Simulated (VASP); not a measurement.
## YN (rock salt): computed properties

Computed with PBEsol GGA, VASP's PBE PAW potentials (set 64) (plane waves; VASP 6.6.1).

```yaml
space_group: Fm-3m (225)
cell: a = b = c = 4.856 Å, α = β = γ = 90.00°
volume_per_atom: 14.31 Å^3/atom
band gap (over mesh and band path): 0.07 eV
smallest direct gap (over mesh and band path): 0.44 eV
band_edge_character_without_spin_orbit_coupling: indirect, Γ to X
band_gap_with_spin_orbit_coupling: 0.05 eV
density: 5.97 g/cm³
optical Γ-point spectrum: 141 (×3) cm⁻¹
```

```yaml
crystal:
  lattice:
    - [0.00000, 2.42776, 2.42776]
    - [2.42776, 0.00000, 2.42776]
    - [2.42776, 2.42776, 0.00000]
  atoms:
    - { symbol: Y, position: [0.00000, 0.00000, 0.00000] }
    - { symbol: N, position: [0.50000, 0.50000, 0.50000] }
```

Measured: a 4.877 Å (computed value off by -0.4 %), as given by G. Soto et al., Computational Materials Science (2007), arXiv:cond-mat/0703568. The calculation is for a static lattice, while the measured a holds thermal and zero-point effects, which are part of the difference.

The compound is YN in the rock salt structure. It was relaxed first. Symmetry was kept, so distortions that lower it aren't found.
